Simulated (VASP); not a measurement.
# A VASP study of CrPbO3 (PBEsol + U): structure first, properties next, part 5 of 9

What structure and properties does PBEsol + U give CrPbO3, and how near are they to the measured ones? The start is a computed cell from the Materials Project.

VASP 6.6.1, plane waves and PAW; the level of theory is named at each step.

So far, largest spin moment in the PAW sphere (μB): step 2 (magnetic order: ferromagnetic) 2.52; step 3 (magnetic order: antiferromagnetic, q = (0, 0, 1/2)) 2.48; step 4 (magnetic order: antiferromagnetic, q = (1/2, 1/2, 1/2)) 2.56; step 5 (magnetic order: antiferromagnetic, q = (1/2, 1/2, 0)) 2.55.

### Step 7. Full relaxation (PBEsol + U)

This step: PBEsol, DFT+U (Cr d 4 eV), spin-polarised from a ferromagnetic start; plane waves and PAW (Cr_pv, Pb_d, O) (VASP 6.6.1).

System of this step: CrPbO3. It takes space group Pm-3m (No. 221, cubic). Conventional cell: a = 3.917 Å, b = 3.917 Å, c = 3.917 Å, α = 90.00°, β = 90.00°, γ = 90.00°. Nearest to Cr lie 6 O at 1.96 Å. Pb has 12 O at 2.77 Å nearest. Nearest to O lie 2 Cr at 1.96 Å and 4 Pb at 2.77 Å. Farther neighbours and most contacts between anions are not listed.

The start need not lie at this functional's minimum. ISIF = 3 frees volume, shape and positions, and EDIFFG sets the threshold on forces and stress at which the search stops.

INCAR reads:

```
SYSTEM = CrPbO3
PREC = Accurate
ENCUT = 520
EDIFF = 1E-06
NELM = 100
ISMEAR = 0
SIGMA = 0.05
LREAL = .FALSE.
ALGO = Normal
GGA = PS
NBANDS = 32
ISPIN = 2
MAGMOM = 2.52 -0.06 -0.16 -0.16 -0.16
LDAU = .TRUE.
LDAUTYPE = 2
LDAUL = 2 -1 -1
LDAUU = 4 0 0
LDAUJ = 0 0 0
LDAUPRINT = 1
LASPH = .TRUE.
LMAXMIX = 4
LORBIT = 11
LWAVE = .FALSE.
LCHARG = .FALSE.
KPAR = 8
IBRION = 2
NSW = 60
ISIF = 3
EDIFFG = -0.01
```

POSCAR reads:

```
CrPbO3
1.0
    3.9170570000      0.0000000000      0.0000000000
    0.0000000000      3.9170570000      0.0000000000
    0.0000000000      0.0000000000      3.9170570000
Cr Pb O
1 1 3
Direct
    0.0000000000      0.0000000000      0.0000000000
    0.5000000000      0.5000000000      0.5000000000
    0.0000000000      0.0000000000      0.5000000000
    0.0000000000      0.5000000000      0.0000000000
    0.5000000000      0.0000000000      0.0000000000
```

KPOINTS reads:

```
Automatic mesh
0
Gamma
7 7 7
0 0 0
```

Potentials, in the order of the species: Cr_pv, Pb_d and O (PBE family, release 64).

Run with:

```sh
mpirun -np 8 vasp_std
```

Log:

```text
[banner, memory and clock lines left out]
running    8 mpi-ranks, on    1 nodes
 distrk:  each k-point on    1 cores,    8 groups
 distr:  one band on    1 cores,    1 groups

 POSCAR found type information on POSCAR CrPbO
 POSCAR found :  3 types and       5 ions
 [... a notice as in an earlier step ...]

 [... a notice as in an earlier step ...]

 LDA part: xc-table for (Slater+PW92), standard interpolation
 POSCAR, INCAR and KPOINTS ok, starting setup
 FFT: planning ... GRIDC
 FFT: planning ... GRID_SOFT
 FFT: planning ... GRID
 WAVECAR not read
 entering main loop
       N       E                     dE             d eps       ncg     rms          rms(c)
DAV:   1     0.533588989337E+03    0.53359E+03   -0.22309E+04  2560   0.163E+03
DAV:   2     0.118235513250E+02   -0.52177E+03   -0.48296E+03  2736   0.468E+02
DAV:   3    -0.417529126298E+02   -0.53576E+02   -0.52128E+02  3184   0.162E+02
DAV:   4    -0.434940734000E+02   -0.17412E+01   -0.17377E+01  2992   0.310E+01
DAV:   5    -0.435565630400E+02   -0.62490E-01   -0.62476E-01  3456   0.593E+00    0.283E+01
DAV:   6    -0.415259608667E+02    0.20306E+01   -0.94672E+01  3160   0.656E+01    0.405E+01
DAV:   7    -0.352761979036E+02    0.62498E+01   -0.80341E+01  2816   0.746E+01    0.122E+01
DAV:   8    -0.344135207581E+02    0.86268E+00   -0.39239E+00  3008   0.137E+01    0.466E+00
DAV:   9    -0.342992465432E+02    0.11427E+00   -0.15173E+00  3296   0.746E+00    0.252E+00
DAV:  10    -0.343385203060E+02   -0.39274E-01   -0.22859E-01  3200   0.288E+00    0.169E+00
DAV:  11    -0.343352622740E+02    0.32580E-02   -0.42115E-02  3440   0.139E+00    0.100E+00
DAV:  12    -0.343392526368E+02   -0.39904E-02   -0.45785E-02  3208   0.153E+00    0.182E-01
DAV:  13    -0.343395684651E+02   -0.31583E-03   -0.21433E-03  3400   0.347E-01    0.122E-01
DAV:  14    -0.343396963245E+02   -0.12786E-03   -0.29882E-04  3160   0.121E-01    0.530E-02
DAV:  15    -0.343397380196E+02   -0.41695E-04   -0.10329E-04  3488   0.853E-02    0.237E-02
DAV:  16    -0.343397404079E+02   -0.23883E-05   -0.13785E-05  3056   0.336E-02    0.146E-02
DAV:  17    -0.343397416285E+02   -0.12206E-05   -0.10051E-05  2672   0.228E-02    0.533E-03
DAV:  18    -0.343397417422E+02   -0.11368E-06   -0.90893E-07  1696   0.919E-03
   1 F= -.34339742E+02 E0= -.34338373E+02  d E =-.343397E+02  mag=     2.0000
 curvature:   0.00 expect dE= 0.000E+00 dE for cont linesearch  0.000E+00
 trial: gam= 0.00000 g(F)=  0.000E+00 g(S)=  0.201E+00 ort = 0.000E+00 (trialstep = 0.100E+01)
 search vector abs. value=  0.201E+00
 bond charge predicted
       N       E                     dE             d eps       ncg     rms          rms(c)
DAV:   1    -0.368833780637E+02   -0.25436E+01   -0.62049E+01  2736   0.910E+01    0.132E+01
DAV:   2    -0.346887259831E+02    0.21947E+01   -0.79138E+00  2776   0.318E+01    0.909E+00
DAV:   3    -0.344808098435E+02    0.20792E+00   -0.22507E+00  3288   0.154E+01    0.522E+00
DAV:   4    -0.343664784141E+02    0.11433E+00   -0.49712E-01  3088   0.845E+00    0.858E-01
DAV:   5    -0.343620835422E+02    0.43949E-02   -0.42139E-02  4016   0.199E+00    0.537E-01
DAV:   6    -0.343615372381E+02    0.54630E-03   -0.48902E-03  3688   0.610E-01    0.225E-01
DAV:   7    -0.343613800231E+02    0.15722E-03   -0.17895E-03  3008   0.313E-01    0.901E-02
DAV:   8    -0.343613551487E+02    0.24874E-04   -0.42051E-04  3256   0.180E-01    0.233E-02
DAV:   9    -0.343613550518E+02    0.96922E-07   -0.21413E-05  3368   0.400E-02    0.149E-02
DAV:  10    -0.343613543390E+02    0.71283E-06   -0.60702E-06  3016   0.188E-02
   2 F= -.34361354E+02 E0= -.34359806E+02  d E =-.216126E-01  mag=     2.0001
 trial-energy change:   -0.021613  1 .order   -0.014863   -0.200855    0.171129
 step:   0.5667(harm=  0.5400)  dis= 0.00000  next Energy=   -34.397881 (dE=-0.581E-01)
 bond charge predicted
       N       E                     dE             d eps       ncg     rms          rms(c)
DAV:   1    -0.348768408378E+02   -0.51549E+00   -0.12405E+01  2712   0.427E+01    0.613E+00
DAV:   2    -0.345126042454E+02    0.36424E+00   -0.20861E+00  2768   0.168E+01    0.602E+00
DAV:   3    -0.344173058219E+02    0.95298E-01   -0.43915E-01  3144   0.686E+00    0.168E+00
DAV:   4    -0.344002326778E+02    0.17073E-01   -0.70602E-02  3248   0.360E+00    0.549E-01
DAV:   5    -0.343986209002E+02    0.16118E-02   -0.10333E-02  3936   0.117E+00    0.279E-01
DAV:   6    -0.343984080989E+02    0.21280E-03   -0.18722E-03  3520   0.388E-01    0.121E-01
DAV:   7    -0.343983415566E+02    0.66542E-04   -0.36170E-04  3056   0.112E-01    0.390E-02
DAV:   8    -0.343983362205E+02    0.53361E-05   -0.64299E-05  3208   0.768E-02    0.182E-02
DAV:   9    -0.343983353070E+02    0.91352E-06   -0.92063E-06  3040   0.301E-02
   3 F= -.34398335E+02 E0= -.34396900E+02  d E =-.585936E-01  mag=     1.9996
 curvature:  -0.27 expect dE=-0.159E-06 dE for cont linesearch -0.159E-06
 trial: gam= 0.00000 g(F)=  0.834E-65 g(S)=  0.592E-06 ort =-0.345E-03 (trialstep = 0.913E+00)
 search vector abs. value=  0.592E-06
 reached required accuracy - stopping structural energy minimisation
```

Wall time 38 s (8 MPI ranks of AMD EPYC 7R43, shared host); peak memory 1.9 GiB; 4.9 min of CPU time.

OUTCAR, selected parts (step 7):

```text
   NELECT =      44.0000    total number of electrons

atom =   1  type =  1  l = 2

 onsite density matrix

spin component  1

  0.8473 -0.0000 -0.0000  0.0000 -0.0000
 -0.0000  0.8473  0.0000  0.0000 -0.0000
 -0.0000  0.0000  0.3490 -0.0000 -0.0000
  0.0000  0.0000 -0.0000  0.8473 -0.0000
 -0.0000 -0.0000 -0.0000 -0.0000  0.3490

spin component  2

  0.0833  0.0000  0.0000 -0.0000  0.0000
  0.0000  0.0833 -0.0000 -0.0000  0.0000
  0.0000 -0.0000  0.2706  0.0000 -0.0000
 -0.0000 -0.0000  0.0000  0.0833  0.0000
  0.0000  0.0000 -0.0000  0.0000  0.2706

 occupancies and eigenvectors

  o =  0.0833  v =  0.0000  0.0000  0.0000  0.0000  0.0000  1.0000  0.0000  0.0000  0.0000  0.0000      0.0000  0.0000  0.0000  0.0000  0.0000  0.0000  0.0000  0.0000  0.0000  0.0000
  o =  0.0833  v =  0.0000  0.0000  0.0000  0.0000  0.0000  0.0000 -0.9992  0.0000 -0.0394 -0.0000      0.0000  0.0000  0.0000  0.0000  0.0000  0.0000  0.0000  0.0000  0.0000  0.0000
  o =  0.0833  v =  0.0000  0.0000  0.0000  0.0000  0.0000  0.0000  0.0394  0.0000 -0.9992  0.0000      0.0000  0.0000  0.0000  0.0000  0.0000  0.0000  0.0000  0.0000  0.0000  0.0000
  o =  0.2706  v =  0.0000  0.0000  0.0000  0.0000  0.0000  0.0000 -0.0000  0.0204  0.0000  0.9998      0.0000  0.0000  0.0000  0.0000  0.0000  0.0000  0.0000  0.0000  0.0000  0.0000
  o =  0.2706  v =  0.0000  0.0000  0.0000  0.0000  0.0000  0.0000 -0.0000 -0.9998  0.0000  0.0204      0.0000  0.0000  0.0000  0.0000  0.0000  0.0000  0.0000  0.0000  0.0000  0.0000
  o =  0.3490  v =  0.0000 -0.0000 -0.1329 -0.0000 -0.9911  0.0000  0.0000  0.0000  0.0000  0.0000      0.0000  0.0000  0.0000  0.0000  0.0000  0.0000  0.0000  0.0000  0.0000  0.0000
  o =  0.3490  v =  0.0000 -0.0000 -0.9911  0.0000  0.1329  0.0000  0.0000  0.0000  0.0000  0.0000      0.0000  0.0000  0.0000  0.0000  0.0000  0.0000  0.0000  0.0000  0.0000  0.0000
  o =  0.8473  v =  0.0000 -0.8442 -0.0000  0.5360  0.0000  0.0000  0.0000  0.0000  0.0000  0.0000      0.0000  0.0000  0.0000  0.0000  0.0000  0.0000  0.0000  0.0000  0.0000  0.0000
  o =  0.8473  v =  0.0000 -0.5360 -0.0000 -0.8442  0.0000  0.0000  0.0000  0.0000  0.0000  0.0000      0.0000  0.0000  0.0000  0.0000  0.0000  0.0000  0.0000  0.0000  0.0000  0.0000
  o =  0.8473  v =  1.0000  0.0000  0.0000  0.0000  0.0000  0.0000  0.0000  0.0000  0.0000  0.0000      0.0000  0.0000  0.0000  0.0000  0.0000  0.0000  0.0000  0.0000  0.0000  0.0000

 E-fermi :   6.5215

 spin component 1
 k-point     1 :       0.0000    0.0000    0.0000
  band No.  band energies     occupation
    ...
     20       5.0328      1.00000
     21       5.0328      1.00000
     22       5.4481      1.00000
     23       5.4481      1.00000
     24       5.4481      1.00000
     25       8.1238      0.00000
     26       8.1242      0.00000
     27      11.7351      0.00000
     28      14.6139      0.00000
     29      14.6139      0.00000
    ...

 k-point     2 :       0.1429    0.0000    0.0000
  band No.  band energies     occupation
    ...
     20       5.1172      1.00000
     21       5.2790      1.00000
     22       5.2790      1.00000
     23       5.6302      1.00000
     24       5.6302      1.00000
     25       8.1241      0.00000
     26       8.7979      0.00000
     27      11.7352      0.00000
     28      13.2572      0.00000
     29      14.3300      0.00000
    ...

  Total        0.0045211      0.0045211      0.0045211      0.0000000      0.0000000     -0.0000000
  in kB        0.1258865      0.1258865      0.1258865      0.0000000      0.0000000     -0.0000000
  external PRESSURE =       0.1258865 kB  Pullay stress =       0.0000000 kB

 POSITION                                       TOTAL-FORCE (eV/Angst)
 -----------------------------------------------------------------------------------
      0.00000      0.00000      0.00000        -0.000000     -0.000000      0.000000
      1.93032      1.93032      1.93032         0.000000      0.000000      0.000000
     -0.00000      0.00000      1.93032        -0.000000      0.000000      0.000000
     -0.00000      1.93032     -0.00000        -0.000000     -0.000000      0.000000
      1.93032     -0.00000      0.00000        -0.000000     -0.000000      0.000000
 -----------------------------------------------------------------------------------
    total drift:                                0.000000     -0.000000      0.000000

  FREE ENERGIE OF THE ION-ELECTRON SYSTEM (eV)
  ---------------------------------------------------
  free  energy   TOTEN  =       -34.3983353070 eV

  energy  without entropy=      -34.3954652457  energy(sigma->0) =      -34.39690028

 reached required accuracy - stopping structural energy minimisation

 magnetization (x)
# of ion       s       p       d       tot
------------------------------------------
    1        0.009   0.019   2.444   2.472
    2       -0.075   0.017  -0.003  -0.061
    3       -0.004  -0.143   0.000  -0.147
    4       -0.004  -0.143   0.000  -0.147
    5       -0.004  -0.143   0.000  -0.147
--------------------------------------------------
tot         -0.078  -0.395   2.441   1.969

[... 6 parts as in an earlier step ...]

[... 16 further parts left out ...]
```

CONTCAR:

```
CrPbO3
   1.00000000000000
     3.8606392452196290   -0.0000000000000000    0.0000000000000000
    -0.0000000000000000    3.8606392452196290   -0.0000000000000000
    -0.0000000000000000    0.0000000000000000    3.8606392452196290
  Cr              Pb              O
     1     1     3
Direct
     0.0000000000000000    0.0000000000000000    0.0000000000000000
     0.5000000000000000    0.5000000000000000    0.5000000000000000
     0.0000000000000000    0.0000000000000000    0.5000000000000000
     0.0000000000000000    0.5000000000000000    0.0000000000000000
     0.5000000000000000    0.0000000000000000    0.0000000000000000
```

The magnetic order is the lowest of the few collinear ones that converged above; longer or canted patterns were not tried. Experiment finds antiferromagnetic order in this phase (below 200 K, arxiv:2410.11649), so this ferromagnetic run describes another state. The run keeps the 48 symmetry operations of its start, so it cannot find a distortion of lower symmetry.

Step by step:

| step | energy less that of the first step (eV) | largest force (eV/Å) | pressure (GPa) | volume (Å³) |
| --- | --- | --- | --- | --- |
| 1 | 0.0000 | 0.0000 | -7.02 | 60.10 |
| 2 | -0.0216 | 0.0000 | 6.46 | 55.63 |
| 3 | -0.0586 | 0.0000 | 0.01 | 57.54 |

| conventional cell, symmetrised | before | after | change |
| --- | --- | --- | --- |
| a (Å) | 3.917 | 3.861 | -1.4 % |
| b (Å) | 3.917 | 3.861 | -1.4 % |
| c (Å) | 3.917 | 3.861 | -1.4 % |
| volume (Å³/atom) | 12.02 | 11.51 | -4.3 % |

The relaxed structure:

```xyz
5
Lattice="3.8606 0.0000 0.0000 0.0000 3.8606 0.0000 0.0000 0.0000 3.8606" Properties=species:S:1:pos:R:3 pbc="T T T"
Cr    0.0000    0.0000    0.0000
Pb    1.9303    1.9303    1.9303
O     0.0000    0.0000    1.9303
O     0.0000    1.9303    0.0000
O     1.9303    0.0000    0.0000
```

Numbers from this step:

| Property | Result |
| --- | --- |
| electrons | 44 |
| bands | 32 |
| irreducible k points | 20 |
| symmetry operations | 48 |
| free energy (TOTEN) | -34.40 eV |
| energy at zero smearing | -34.40 eV |
| Fermi energy | 6.521 eV |
| pressure | 0.01259 GPa |
| moment of the cell, from the last line of the log | 2.000 μB |
| SCF cycles over all ionic steps | 37 |

Spin moment in the PAW sphere by atom:

| atom | spin moment in the PAW sphere (μB) |
| --- | --- |
| Cr1 | 2.47 |
| Pb2 | -0.06 |
| O3 | -0.15 |
| O4 | -0.15 |
| O5 | -0.15 |

It ends with forces that vanish by symmetry and a pressure of 0.01 GPa.

[end of part 5 of 9]

[Lines on the potential files, build, host, timing and source positions are cut from VASP's logs without a mark.]

[Logs are printed without paths, hosts, clocks, repeated set-up lines and the standing remarks that a program may print on its own settings, such as how far it seeks lower states.]

[Hosts, paths, dates, database ids (printed as entryN), source tags and the programs' standing remarks are cut or masked in the printed files.]

[A measured line is paired with the nearest computed mode of its activity, which favours agreement.]

[In band tables of VASP the shares of atoms and orbitals are scaled to a sum of 1 inside the atoms' spheres.]
